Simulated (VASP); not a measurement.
Here is a VASP 6.6.1 calculation.

The input INCAR:

```
PREC = Accurate
ENCUT = 500
EDIFF = 1E-6
ISMEAR = 1
SIGMA = 0.2
LREAL = F
LASPH = T
NELM = 60
ALGO = Normal
ISIF = 2
LWAVE = F
LCHARG = F
GGA = AM
```

Contents of KPOINTS:

```
Automatic mesh
0
Gamma
  9 9 9
```

The input POSCAR:

```
LaPb2
1.0
   -2.0978580000      2.1002160000      5.5498800000
    1.9763320000     -2.0948530000      5.5033780000
    2.1383970000      2.1353920000     -5.5479140000
Pb La
2 1
Cartesian
   -0.0834147780      0.0036811337      7.5868954983
   -0.0381112220      0.0016818663      3.4663625017
    0.0000000000      0.0000000000      0.0000000000
```

Potentials or basis: VASP PAW PBE potentials, release 64 (Pb, La).

Run with:

```sh
$ cat potpaw_PBE.64/Pb/POTCAR potpaw_PBE.64/La/POTCAR > POTCAR
$ mpirun -np 1 vasp_std > vasp.out
```

Problem. Predict the largest force.

Solution. 0.036 eV/Å.

Problem. Estimate the band gap on the k mesh.

Solution. None (metal or under the smearing width).

Problem. Predict the pressure.

Solution. -2.2 GPa.

Forces on the atoms (eV/Å):
```
Pb  -0.001  0.003 -0.036
Pb   0.001 -0.003  0.036
La   0.000  0.000  0.000
```

Caveat: the PAW data sets were made with another functional, which shifts forces and pressure a little. The run has no spin-orbit coupling, so splittings on La, Pb are missing.

The AM05 single point behind this (3 atoms in its input) took 10 min of wall time on one MPI rank of Intel Xeon 6975P-C (Granite Rapids). The host was shared with other jobs.
